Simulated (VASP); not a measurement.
# Li12V4O15 (a cell with a defect) in VASP: single point with LDA

Aim: the single point of Li12V4O15 (a cell with a defect) with LDA.

Program: VASP 6.6.1. These are calculated values, not measurements. Logs are shortened: lines on timing, memory, paths and dates and some standing lists are left out, and cuts for length are marked.

## 1. The crystal as given

The cell holds a defect, 31 atoms: a = 7.181 Å, b = 7.841 Å, c = 8.166 Å, α = 53.26°, β = 61.05°, γ = 65.69°.

The cell was built by a generator and needn't be a form met in nature.

## 2. Single point, LDA, collinear spin, twin_end start

Contents of INCAR:

```
PREC = Accurate
ENCUT = 520
EDIFF = 1E-7
ISMEAR = -1
SIGMA = 0.01
LREAL = Auto
LASPH = True
NELM = 150
ALGO = Normal
ISIF = 2
LWAVE = False
LCHARG = False
ISPIN = 2
MAGMOM = 0 0 0 0 0 0 0 0 0 0 0 0 0 0 0.44 0.01 0 0 0.01 0.01 0 0 0 -0.02 -0.02 0 0 0 0 -0.03 0.01
LORBIT = 11
NUPDOWN = 1.0
LMAXMIX = 4
NBANDS = 114
NELECT = 177.0
```

Contents of KPOINTS:

```
Automatic mesh
0
Gamma
  1 1 1
```

Contents of POSCAR:

```
Li12V4O15
1.0
    0.0000000000      5.3281041000      4.8145778200
    6.1884963900      0.0000000000      4.8145778200
    6.1884963900      5.3281041000      0.0000000000
Li V O
12 4 15
Direct
    0.2182941304      0.7919382245      0.4541549751
    0.7196768734      0.2930301963      0.9499457872
    0.2958952406      0.2130594400      0.0378230329
    0.8069118875      0.6950159252      0.5351949803
    0.0484937623      0.4604590380      0.2852096143
    0.5388644094      0.9630657766      0.8032701517
    0.4643601457      0.5483545626      0.2052551977
    0.9661051697      0.0441377062      0.7063367621
    0.3430846244      0.6631384560      0.8351433250
    0.8612955386      0.1928477423      0.3054264857
    0.1714264741      0.3383531613      0.6603713189
    0.6718571509      0.8379016503      0.1599597681
    0.0850260401      0.9144298480      0.0852634376
    0.5864348210      0.4130055732      0.5838545428
    0.3974171940      0.0979127386      0.4003749942
    0.9152271494      0.5866608610      0.9116253075
    0.0994460020      0.0059406698      0.2226557784
    0.6053945350      0.5062307873      0.7168003296
    0.4077285049      0.2391296503      0.7617358585
    0.9103274273      0.7365459876      0.2591338573
    0.3301538641      0.7814758017      0.9920408851
    0.8297596274      0.2756263118      0.4923275911
    0.0084371015      0.6035409473      0.6675321455
    0.5168823278      0.1019788797      0.1617480578
    0.2823190226      0.3365407943      0.3963053039
    0.7812338133      0.8307483461      0.8947645597
    0.1197592574      0.4848808536      0.0133895588
    0.4916780298      0.6223575099      0.3769118618
    0.9926717968      0.1213856146      0.8759211515
    0.2473766863      0.9018290295      0.5964544968
    0.7360158953      0.4127254987      0.0855687272
```

Potentials or basis: VASP PAW LDA potentials, release 64 (Li_sv, V_sv, O).

Command:

```sh
$ cat potpaw_LDA.64/Li_sv/POTCAR potpaw_LDA.64/V_sv/POTCAR potpaw_LDA.64/O/POTCAR > POTCAR
$ mpirun -np 1 vasp_gam > vasp.out
```

OUTCAR:

```text
PREC = Accurate
   ENCUT = 520
   EDIFF = 1E-7
   ISMEAR = -1
   LREAL = Auto
   LASPH = True
   NELM = 150
   ISIF = 2
   ISPIN = 2
   LORBIT = 11
   NUPDOWN = 1.0
   NELECT = 177.0

 ion  position               nearest neighbor table
   1  0.218  0.792  0.454-  28 1.92  23 1.92  17 1.93  30 1.93
   2  0.720  0.293  0.950-  31 1.89  24 1.90  18 1.92  29 1.92
   3  0.296  0.213  0.038-  19 1.90  24 1.91  27 1.92  17 1.95
   4  0.807  0.695  0.535-  20 1.85  23 1.87  18 1.88
   5  0.048  0.460  0.285-  20 1.90  25 1.91  27 1.92  22 1.95
   6  0.539  0.963  0.803-  19 1.85  26 1.87  21 1.88
   7  0.464  0.548  0.205-  31 1.89  25 1.90  21 1.92  28 1.92
   8  0.966  0.044  0.706-  29 1.92  26 1.92  22 1.93  30 1.93
   9  0.343  0.663  0.835-  30 1.91  21 1.94  18 1.94  27 1.95
  10  0.861  0.193  0.305-  22 1.88  17 1.88  31 1.89
  11  0.171  0.338  0.660-  25 1.91  29 1.92  19 1.92  23 1.94
  12  0.672  0.838  0.160-  24 1.91  28 1.92  20 1.92  26 1.94
  13  0.085  0.914  0.085-  20 1.70  29 1.70  21 1.70  17 1.71
  14  0.586  0.413  0.584-  19 1.70  28 1.70  18 1.70  22 1.71
  15  0.397  0.098  0.400-  30 1.68  25 1.69  24 1.69
  16  0.915  0.587  0.912-  31 1.70  23 1.70  26 1.70  27 1.71
  17  0.099  0.006  0.223-  13 1.71  10 1.88   1 1.93   3 1.95
  18  0.605  0.506  0.717-  14 1.70   4 1.88   2 1.92   9 1.94
  19  0.408  0.239  0.762-  14 1.70   6 1.85   3 1.90  11 1.92
  20  0.910  0.737  0.259-  13 1.70   4 1.85   5 1.90  12 1.92
  21  0.330  0.781  0.992-  13 1.70   6 1.88   7 1.92   9 1.94
[... 8 lines left out ...]
  30  0.247  0.902  0.596-  15 1.68   9 1.91   1 1.93   8 1.93
  31  0.736  0.413  0.086-  16 1.70   7 1.89   2 1.89  10 1.89

  LATTYP: Found a face centered orthorhombic cell.
 ALAT       =     9.6291556400
 B/A-ratio  =     1.1066607082
 C/A-ratio  =     1.2853663647

  Lattice vectors:

 A1 = (   6.1884963900,  -5.3281041000,   0.0000000000)
 A2 = (   6.1884963900,   0.0000000000,   4.8145778200)
 A3 = (   0.0000000000,  -5.3281041000,   4.8145778200)

Analysis of symmetry for initial positions (statically):
=====================================================================
 Subroutine PRICEL returns:
 Original cell was already a primitive cell.

 Routine SETGRP: Setting up the symmetry group for a
 face centered orthorhombic supercell.

 Subroutine GETGRP returns: Found  1 space group operations
 (whereof  1 operations were pure point group operations)
 out of a pool of  8 trial point group operations.

The static configuration has the point symmetry C_1 .

Analysis of symmetry for dynamics (positions and initial velocities):
=====================================================================
 Subroutine PRICEL returns:
 Original cell was already a primitive cell.

 Routine SETGRP: Setting up the symmetry group for a
 face centered orthorhombic supercell.

 Subroutine GETGRP returns: Found  1 space group operations
 (whereof  1 operations were pure point group operations)
[... 198 lines left out ...]

 E-fermi :   0.8696     XC(G=0): -10.2591

 val. band max:        2.2103431756   @ k =   0.0000   0.0000   0.0000
 cond. band min:       3.1966499440   @ k =   0.0000   0.0000   0.0000
 fundamental gap:      0.9863067684
 Fermi energy:         2.4593696406

 spin component 1

 k-point     1 :       0.0000    0.0000    0.0000
  band No.  band energies     occupation
      1     -62.0889      1.00000
      2     -61.5473      1.00000
      3     -61.5221      1.00000
      4     -61.5220      1.00000
      5     -40.4240      1.00000
      6     -40.4224      1.00000
[... 92 lines left out ...]
     99       5.6725      0.00000
    100       5.6778      0.00000
 Fermi energy:         0.8695987052

 spin component 2

 k-point     1 :       0.0000    0.0000    0.0000
  band No.  band energies     occupation
      1     -61.5415      1.00000
      2     -61.5398      1.00000
      3     -61.5176      1.00000
      4     -61.5175      1.00000
      5     -40.4172      1.00000
      6     -40.4156      1.00000
[... 92 lines left out ...]
     99       5.9151      0.00000
    100       5.9207      0.00000
 [bands above 100 left out]

------------------------ aborting loop because EDIFF is reached ----------------------------------------

  FORCE on cell =-STRESS in cart. coord.  units (eV):
  Direction    XX          YY          ZZ          XY          YZ          ZX
  --------------------------------------------------------------------------------------
  -------------------------------------------------------------------------------------
  Total       -4.4880298     -4.1670528     -3.0531513     -0.0021733      0.2233894     -0.0123144
  in kB      -22.6474999    -21.0277853    -15.4068147     -0.0109671      1.1272680     -0.0621408
  external PRESSURE =     -19.6940333 kB  Pullay stress =       0.0000000 kB

 VOLUME and BASIS-vectors are now :
 -----------------------------------------------------------------------------
  energy-cutoff  :      520.00
  volume of cell :      317.50
      direct lattice vectors                 reciprocal lattice vectors
     0.000000000  5.328104100  4.814577820    -0.080795070  0.093842010  0.103851266
     6.188496390  0.000000000  4.814577820     0.080795070 -0.093842010  0.103851266
     6.188496390  5.328104100  0.000000000     0.080795070  0.093842010 -0.103851266

 POSITION                                       TOTAL-FORCE (eV/Angst)
 -----------------------------------------------------------------------------------
      7.71144      3.58288      4.86384        -0.165643     -0.040124     -0.119922
      7.69215      8.89592      4.87576        -0.056853     -0.070036      0.190451
      1.55259      1.77809      2.45040        -0.087281     -0.219961     -0.013624
      7.61316      7.15089      7.23115        -0.299797      0.279282     -0.066413
      4.61457      1.77801      2.45039         0.086510     -0.220543     -0.009063
     10.93096      7.15103      7.23116         0.299002      0.279480     -0.067009
[... 23 lines left out ...]
      9.27212      4.49602      5.53294        -0.001325     -0.125668      0.413061
      3.08369      4.37749      5.53070         0.000329      0.145303     -0.547518
 -----------------------------------------------------------------------------------
    total drift:                                0.008214      0.001983     -0.004503

  FREE ENERGIE OF THE ION-ELECTRON SYSTEM (eV)
  ---------------------------------------------------
  free  energy   TOTEN  =      -225.2168019054 eV

  energy  without entropy=     -225.2168019054  energy(sigma->0) =     -225.21680191

 total charge

# of ion       s       p       d       tot
------------------------------------------
    1        2.027   0.090   0.000   2.117
    2        2.029   0.093   0.000   2.122
    3        2.027   0.091   0.000   2.118
    4        2.028   0.090   0.000   2.117
    5        2.027   0.091   0.000   2.118
    6        2.028   0.090   0.000   2.117
[... 23 lines left out ...]
   30        1.568   3.448   0.000   5.017
   31        1.561   3.474   0.000   5.035
--------------------------------------------------
tot         57.458  78.901  13.327 149.685

 magnetization (x)

# of ion       s       p       d       tot
------------------------------------------
    1       -0.000  -0.000   0.000  -0.000
    2       -0.000  -0.000   0.000  -0.000
    3       -0.000  -0.000   0.000  -0.000
    4        0.001   0.002   0.000   0.003
    5       -0.000  -0.000   0.000  -0.000
    6        0.001   0.002   0.000   0.003
[... 23 lines left out ...]
   30        0.000  -0.027   0.000  -0.027
   31        0.001   0.004   0.000   0.005
--------------------------------------------------
tot          0.088  -0.028   0.570   0.630
```

OSZICAR:

```text
N       E                     dE             d eps       ncg     rms          rms(c)
DAV:   1     0.279062955047E+04    0.27906E+04   -0.10320E+05   456   0.181E+03
DAV:   2     0.111392454962E+03   -0.26792E+04   -0.24479E+04   484   0.555E+02
[... 13 lines left out ...]
DAV:  16    -0.225216818231E+03    0.12597E-04   -0.11728E-04   608   0.522E-02    0.681E-02
DAV:  17    -0.225216803283E+03    0.14948E-04   -0.57895E-05   608   0.333E-02    0.317E-02
DAV:  18    -0.225216802802E+03    0.48084E-06   -0.13535E-05   544   0.179E-02    0.147E-02
DAV:  19    -0.225216801724E+03    0.10782E-05   -0.28677E-06   608   0.980E-03    0.521E-03
DAV:  20    -0.225216801931E+03   -0.20774E-06   -0.22236E-06   552   0.673E-03    0.626E-03
DAV:  21    -0.225216801905E+03    0.25910E-07   -0.31496E-07   432   0.239E-03
   1 F= -.22521680E+03 E0= -.22521680E+03  d E =-.136672E-10  mag=     1.0000
```

stdout:

```text
POSCAR found type information on POSCAR LiV O
 POSCAR found :  3 types and      31 ions
 scaLAPACK will be used
 LDA part: xc-table for (Slater(with rela. corr.)+CA(PZ))
 , standard interpolation
 POSCAR, INCAR and KPOINTS ok, starting setup
 FFT: planning ... GRIDC
 FFT: planning ... GRID_SOFT
 FFT: planning ... GRID
 WAVECAR not read
 entering main loop
 the old and the new charge density differ
 old charge density:   178.00000 new  177.00000
    0.106E+02
```

It took 2.4 min on 1 thread of Intel Xeon Platinum 8488C (Sapphire Rapids), shared host; peak memory 0.39 GiB.

What came out:

```
Free energy                                           : -225.2168 eV
Largest force                                         : 0.566 eV/Å
Net moment                                            : 1.00 μB per cell
Site moments                                          : Li -0.00, +0.00; V +0.01, +0.65; O +0.00, +0.01, -0.00, -0.02, -0.03 μB
Valence electrons inside the program's atomic spheres : Li 2.12, 2.11; V 12.26, 12.06; O 5.03, 5.04, 5.02
```

Forces on the atoms (eV/Å):
```
Li  -0.166 -0.040 -0.120
Li  -0.057 -0.070  0.190
Li  -0.087 -0.220 -0.014
Li  -0.300  0.279 -0.066
Li   0.087 -0.221 -0.009
Li   0.299  0.279 -0.067
Li   0.056 -0.071  0.188
Li   0.166 -0.042 -0.123
Li   0.002  0.140 -0.251
Li   0.000  0.061  0.390
Li   0.212  0.000 -0.042
Li  -0.213 -0.001 -0.041
V   -0.128 -0.091  0.200
V    0.133 -0.097  0.201
V    0.003 -0.105  0.145
V   -0.002  0.104  0.064
O    0.342  0.157  0.004
O    0.338  0.053  0.187
O   -0.187 -0.050 -0.328
O    0.186 -0.050 -0.330
O   -0.339  0.053  0.189
O   -0.344  0.160  0.006
O   -0.116 -0.182  0.094
O    0.447  0.095 -0.249
O   -0.448  0.094 -0.248
O    0.118 -0.183  0.093
O    0.001  0.183  0.057
O   -0.020 -0.129  0.008
O    0.019 -0.130  0.007
O   -0.001 -0.126  0.413
O    0.000  0.145 -0.548
```

Caveat: the cell carries a net charge on a neutralising background, which shifts energy and pressure; the cell is charged against a uniform background, so pressure and absolute levels hang on convention; the cutoff is under 1.25 times the usual one of these potentials, so pressure, stress and relaxed cells hold a basis-set (Pulay) error; the total moment is fixed, so each spin has its own Fermi level.
